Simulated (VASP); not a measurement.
# Sc3Cu in VASP: further runs

Runs on Sc3Cu. Level: PBEsol. Tasks: single point.

Everything below comes from runs of VASP 6.6.1. Logs are shortened: lines on timing, memory, paths and dates and some standing lists are left out, and cuts for length are marked.

**1. The cell of the first run**

The cell holds a slab with vacuum, 4 atoms: a = 3.219 Å, b = 3.219 Å, c = 24.256 Å, α = 90.00°, β = 90.00°, γ = 120.00°.

**2. Single point, PBEsol**

INCAR

```
SYSTEM = Sc3Cu
ALGO = Normal
DIPOL = 0.5 0.5 0.503
EDIFF = 1E-6
ENCUT = 520
GGA = PS
GGA_COMPAT = .FALSE.
IDIPOL = 3
ISIF = 2
ISMEAR = 0
LASPH = .TRUE.
LCHARG = .FALSE.
LDIPOL = .TRUE.
LREAL = .FALSE.
LWAVE = .FALSE.
NBANDS = 30
NELM = 120
NELMDL = -8
PREC = Accurate
SIGMA = 0.1
```

KPOINTS

```
k-points
0
G
  9 9 1
  0 0 0
```

POSCAR

```
Sc3Cu
1.0
    3.2186815774      0.0000000000      0.0000000000
   -1.6093407887      2.7874600127      0.0000000000
    0.0000000000      0.0000000000     24.2560850061
Sc Cu
3 1
Direct
    0.6666666667      0.3333333333      0.3504275318
    0.3333333333      0.6666666666      0.4557152572
    0.0000000000      0.0000000000      0.5608268077
    0.0000000000      0.5000000000      0.6432904443
```

Potentials or basis: VASP PAW PBE potentials, release 64 (Sc_sv, Cu).

Run with:

```bash
$ cat potpaw_PBE.64/Sc_sv/POTCAR potpaw_PBE.64/Cu/POTCAR > POTCAR
$ mpirun -np 1 vasp_std > vasp.out
```

OUTCAR:

```text
SYSTEM = Sc3Cu
   EDIFF = 1E-6
   ENCUT = 520
   GGA = PS
   ISIF = 2
   ISMEAR = 0
   LASPH = .TRUE.
   LREAL = .FALSE.
   NELM = 120
   NELMDL = -8
   PREC = Accurate

 ion  position               nearest neighbor table
   1  0.667  0.333  0.350-   2 3.16   2 3.16   2 3.16
   2  0.333  0.667  0.456-   3 3.15   3 3.15   3 3.15   1 3.16   1 3.16   1 3.16
   3  0.000  0.000  0.561-   4 2.57   4 2.57   2 3.15   2 3.15   2 3.15
   4  0.000  0.500  0.643-   3 2.57   3 2.57

  LATTYP: Found a hexagonal cell.
 ALAT       =     3.2186815774
 C/A-ratio  =     7.5360312671

  Lattice vectors:

 A1 = (   3.2186815774,   0.0000000000,   0.0000000000)
 A2 = (  -1.6093407887,   2.7874600127,   0.0000000000)
 A3 = (   0.0000000000,   0.0000000000,  24.2560850061)

Analysis of symmetry for initial positions (statically):
=====================================================================
 Subroutine PRICEL returns:
 Original cell was already a primitive cell.

 Routine SETGRP: Setting up the symmetry group for a
 hexagonal supercell.

 Subroutine GETGRP returns: Found  2 space group operations
 (whereof  2 operations were pure point group operations)
 out of a pool of 24 trial point group operations.

The static configuration has the point symmetry C_1h.

Analysis of symmetry for dynamics (positions and initial velocities):
=====================================================================
 Subroutine PRICEL returns:
 Original cell was already a primitive cell.

 Routine SETGRP: Setting up the symmetry group for a
 hexagonal supercell.

 Subroutine GETGRP returns: Found  2 space group operations
 (whereof  2 operations were pure point group operations)
 out of a pool of 24 trial point group operations.

The dynamic configuration has the point symmetry C_1h.

 Subroutine INISYM returns: Found  2 space group operations
 (whereof  2 operations are pure point group operations),
 and found     1 'primitive' translations

----------------------------------------------------------------------------------------

                                     Primitive cell

  volume of cell :     217.6243

  direct lattice vectors                    reciprocal lattice vectors
     3.218681577  0.000000000  0.000000000     0.310686216  0.179374770  0.000000000
    -1.609340789  2.787460013  0.000000000     0.000000000  0.358749541  0.000000000
     0.000000000  0.000000000 24.256085006     0.000000000  0.000000000  0.041226768

  length of vectors
     3.218681577  3.218681577 24.256085006     0.358749541  0.358749541  0.041226768

  position of ions in fractional coordinates (direct lattice)
     0.666666667  0.333333333  0.350427532
     0.333333333  0.666666667  0.455715257
[... 91 lines left out ...]
   NELECT =      44.0000    total number of electrons
   NUPDOWN=      -1.0000    fix difference up-down
   EMIN   =  10.00;   EMAX   =-10.00  energy-range for DOS
   EFERMI =   0.00;   METHOD = LEGACY
   ISMEAR =     0;   SIGMA  =   0.10  broadening in eV -4-tet -1-fermi 0-gaus
   EFERMI_NEDOS =   21; number of points for ismear=-14 and -15
   IALGO  =     38    algorithm
   IMIX   =      4    mixing-type and parameters
     AMIX     =   0.40;   BMIX     =  1.00
     AMIX_MAG =   1.60;   BMIX_MAG =  1.00
  volume/ion in A,a.u.               =      54.41       367.15
  Fermi-wavevector in a.u.,A,eV,Ry     =   0.960852  1.815747 12.561402  0.923237
  Thomas-Fermi vector in A             =   2.090173
   LORBIT       =      0    0 simple, 1 ext, 2 COOP (PROOUT), +10 PAW based schemes
   GGA     = PS    functional components
   LHFCALC =     F    Hartree Fock is set to
   AEXX    =    0.0000 exact exchange contribution
   IVDW    =     0    specifies the selected vdW correction
   LEPSILON=     F    determine dielectric tensor
   LRPA    =     F    only Hartree local field effects (RPA)
 non-spin polarized calculation
 Gauss-broadening in eV      SIGMA  =   0.10
  energy-cutoff  :      520.00
  volume of cell :      217.62
 maximum number of plane-waves:      5934
   NGX = 11   NGY = 11   NGZ = 91

 dipolmoment           0.000000      0.000000     -0.015755 electrons x Angstroem

 number of electron      44.0000005 magnetization

 dipolmoment           0.000000      0.000000      0.011160 electrons x Angstroem

 Free energy of the ion-electron system (eV)
  ---------------------------------------------------
  ext. energy  EPLUGINS =         0.00000000
  ---------------------------------------------------
  free energy    TOTEN  =       -22.16829865 eV

  energy without entropy =      -22.12588960  energy(sigma->0) =      -22.14709413

 E-fermi :  -0.5886     XC(G=0):  -4.7985

 val. band max:       -0.5918637068   @ k =   0.0000   0.2222   0.0000
 cond. band min:      -0.5824434446   @ k =   0.2222   0.0000   0.0000
 fundamental gap:      0.0094202622
 Fermi energy:        -0.5885945051

 k-point     1 :       0.0000    0.0000    0.0000
  band No.  band energies     occupation
      1     -50.0681      2.00000
      2     -49.7477      2.00000
      3     -49.4728      2.00000
      4     -28.8863      2.00000
      5     -28.5824      2.00000
      6     -28.5817      2.00000
[... 781 lines left out ...]
     29       1.8580      0.00000
     30       2.3100      0.00000

 [... further k-points ...]

------------------------ aborting loop because EDIFF is reached ----------------------------------------

 vacuum level on the upper side and lower side of the slab       (xc-potential included)        -0.065        -0.261

  FORCE on cell =-STRESS in cart. coord.  units (eV):
  Direction    XX          YY          ZZ          XY          YZ          ZX
  --------------------------------------------------------------------------------------
  -------------------------------------------------------------------------------------
  Total       -1.9099896     -0.6952592      0.2962201     -1.0519874      0.0341475      0.0591452
  in kB      -14.0615834     -5.1185858      2.1808093     -7.7448631      0.2513980      0.4354342
  external PRESSURE =      -5.6664533 kB  Pullay stress =       0.0000000 kB

 VOLUME and BASIS-vectors are now :
 -----------------------------------------------------------------------------
  energy-cutoff  :      520.00
  volume of cell :      217.62
      direct lattice vectors                 reciprocal lattice vectors
     3.218681577  0.000000000  0.000000000     0.310686216  0.179374770  0.000000000
    -1.609340789  2.787460013  0.000000000     0.000000000  0.358749541  0.000000000
     0.000000000  0.000000000 24.256085006     0.000000000  0.000000000  0.041226768

 POSITION                                       TOTAL-FORCE (eV/Angst)
 -----------------------------------------------------------------------------------
      1.60934      0.92915      8.50000         0.000930      0.000537      0.100977
     -0.00000      1.85831     11.05387        -0.026581     -0.015347     -0.312467
      0.00000      0.00000     13.60346         0.027415      0.015828      0.180752
     -0.80467      1.39373     15.60371        -0.001764     -0.001018      0.030738
 -----------------------------------------------------------------------------------
    total drift:                                0.000165      0.000095      0.000674

  FREE ENERGIE OF THE ION-ELECTRON SYSTEM (eV)
  ---------------------------------------------------
  free  energy   TOTEN  =       -22.1682986536 eV

  energy  without entropy=      -22.1258896000  energy(sigma->0) =      -22.14709413

 vacuum level on the upper side and lower side of the slab         3.164         2.956
```

stdout:

```text
POSCAR found type information on POSCAR ScCu
 POSCAR found :  2 types and       4 ions
 scaLAPACK will be used
 -----------------------------------------------------------------------------
|                                                                             |
|                                                                             |
|     You enforced a specific xc type in the INCAR file but a different       |
|     I HOPE YOU KNOW WHAT YOU ARE DOING!                                     |
|                                                                             |
 -----------------------------------------------------------------------------

 LDA part: xc-table for (Slater+PW92), standard interpolation
 POSCAR, INCAR and KPOINTS ok, starting setup
 FFT: planning ... GRIDC
 FFT: planning ... GRID_SOFT
 FFT: planning ... GRID
 WAVECAR not read
 entering main loop
```

Run time: 12 min. Hardware: 1 thread of Oxide Virtual Turin-like, shared host; peak memory 0.36 GiB.

Results:

```
Free energy            : -22.1683 eV
Largest force          : 0.314 eV/Å
Band gap on the k mesh : zero (bands 22 and 23 overlap by 0.12 eV)
```

Forces on the atoms (eV/Å):
```
Sc   0.001  0.001  0.101
Sc  -0.027 -0.015 -0.312
Sc   0.027  0.016  0.181
Cu  -0.002 -0.001  0.031
```

Caveat: the PAW data sets were made with another functional, which shifts forces and pressure a little.

**3. Single point, PBEsol**

INCAR

```
SYSTEM = Sc3Cu
PREC     = Accurate       ! precision mode
ENCUT    = 520            ! plane-wave cutoff, eV
EDIFF    = 1E-6           ! SCF threshold, eV
ISMEAR   = 0              ! smearing method
SIGMA    = 0.1            ! smearing width, eV
LREAL    = .FALSE.        ! projectors in reciprocal space
LASPH    = .TRUE.         ! aspherical terms in the spheres
NELM     = 120            ! most SCF steps
ALGO     = Normal         ! electronic algorithm
ISIF     = 2              ! what is computed and relaxed
LWAVE    = .FALSE.        ! write WAVECAR
LCHARG   = .TRUE.         ! write CHGCAR
LDIPOL   = .TRUE.       
IDIPOL   = 3            
DIPOL    = 0.5 0.5 0.503
GGA      = PS             ! functional
LELF     = .TRUE.         ! ELF
LVHAR    = .TRUE.       
LVACPOTAV= .TRUE.       
NBANDS   = 30             ! bands
GGA_COMPAT= .FALSE.      
NELMDL   = -8
```

KPOINTS

```
Automatic mesh
0
G
  9 9 1
  0 0 0
```

POSCAR

```
Sc3Cu
1.0
    3.2186815774      0.0000000000      0.0000000000
   -1.6093407887      2.7874600127      0.0000000000
    0.0000000000      0.0000000000     24.2560850061
Sc Cu
3 1
Direct
    0.6666666666      0.3333333333      0.3504275318
    0.3333333333      0.6666666667      0.4557152572
    0.0000000000      0.0000000000      0.5608268077
    0.2500000000      0.5000000000      0.6431958339
```

Potentials or basis: VASP PAW PBE potentials, release 64 (Sc_sv, Cu).

Run with:

```bash
$ cat potpaw_PBE.64/Sc_sv/POTCAR potpaw_PBE.64/Cu/POTCAR > POTCAR
$ mpirun -np 1 vasp_std > vasp.out
```

Run time: 12 min. Hardware: 1 thread of Oxide Virtual Turin-like, shared host; peak memory 0.36 GiB.

The run converged. Its results:

| Property | Result |
| --- | --- |
| Free energy | -22.1599 eV |
| Largest force | 0.713 eV/Å |
| Band gap on the k mesh | zero (bands 22 and 23 overlap by 0.18 eV) |

Forces on the atoms (eV/Å):
```
Sc   0.000  0.001  0.107
Sc   0.000 -0.003 -0.325
Sc   0.000 -0.692  0.173
Cu   0.000  0.694  0.044
```

Levels at points of the mesh, in eV from the Fermi level:
```tsv
k point	band 19	band 20	band 21	band 22	band 23	band 24	band 25	band 26
(0.00, 0.00, 0.00)	-2.34	-2.33	-1.55	0.03	0.70	1.35	1.44	1.44
```

Caveat: the PAW data sets were made with another functional, which shifts forces and pressure a little.

**4. Single point, PBEsol**

INCAR

```
  ALGO = Normal
  DIPOL = 0.5 0.5 0.503
  EDIFF = 1E-6
  ENCUT = 520
  GGA = PS
  GGA_COMPAT = F
  IDIPOL = 3
  ISIF = 2
  ISMEAR = 0
  LASPH = T
  LCHARG = T
  LDIPOL = T
  LELF = T
  LREAL = F
  LVACPOTAV = T
  LVHAR = T
  LWAVE = F
  NBANDS = 30
  NELM = 120
  NELMDL = -8
  PREC = Accurate
  SIGMA = 0.1
```

KPOINTS

```
k-points
0
Gamma
  9 9 1
```

POSCAR

```
Sc3Cu
1.0
    3.2186815774      0.0000000000      0.0000000000
   -1.6093407887      2.7874600127      0.0000000000
    0.0000000000      0.0000000000     24.2560850061
Sc Cu
3 1
Direct
    0.6666666667      0.3333333333      0.3504275318
    0.3333333333      0.6666666666      0.4557152572
    0.0000000000      0.0000000000      0.5608268077
    0.5000000000      0.2500000000      0.6434375624
```

Run with:

```bash
$ cat potpaw_PBE.64/Sc_sv/POTCAR potpaw_PBE.64/Cu/POTCAR > POTCAR
$ mpirun -np 1 vasp_std > vasp.out
```

Run time: 11 min. Hardware: 1 thread of Oxide Virtual Turin-like, shared host; peak memory 0.36 GiB.

The run converged. Its results:

| Property | Result |
| --- | --- |
| Free energy | -22.1631 eV |
| Largest force | 0.743 eV/Å |
| Band gap on the k mesh | zero (bands 22 and 23 overlap by 0.10 eV) |

Forces on the atoms (eV/Å):
```
Sc  -0.001 -0.001  0.096
Sc   0.032  0.019 -0.301
Sc  -0.628 -0.363  0.159
Cu   0.597  0.345  0.046
```

Levels at points of the mesh, in eV from the Fermi level:
```csv
k point,band 18,band 19,band 20,band 21,band 22,band 23,band 24,band 25,band 26,band 27
"(0.00, 0.00, 0.00)",-2.55,-2.39,-2.37,-1.60,0.03,0.68,1.30,1.42,1.43,1.64
```

Caveat: the PAW data sets were made with another functional, which shifts forces and pressure a little.

**5. The runs side by side**

```tsv
cell	gap on the mesh (eV)	largest force (eV/Å)
as given, atomic positions A	none	0.31
as given, atomic positions B	none	0.71
as given, atomic positions C	none	0.74
```

Alike in all rows: task single point; level PBEsol; potentials or basis VASP PAW PBE potentials, release 64 (Sc_sv, Cu); no spin polarisation; k mesh 9 × 9 × 1; cutoff (eV) 520; smearing gaussian 0.1 eV.

Caveats: the PAW data sets were made with another functional, which shifts forces and pressure a little.

Total energies depend on the potentials used, so only differences within one code and one set of settings carry meaning.
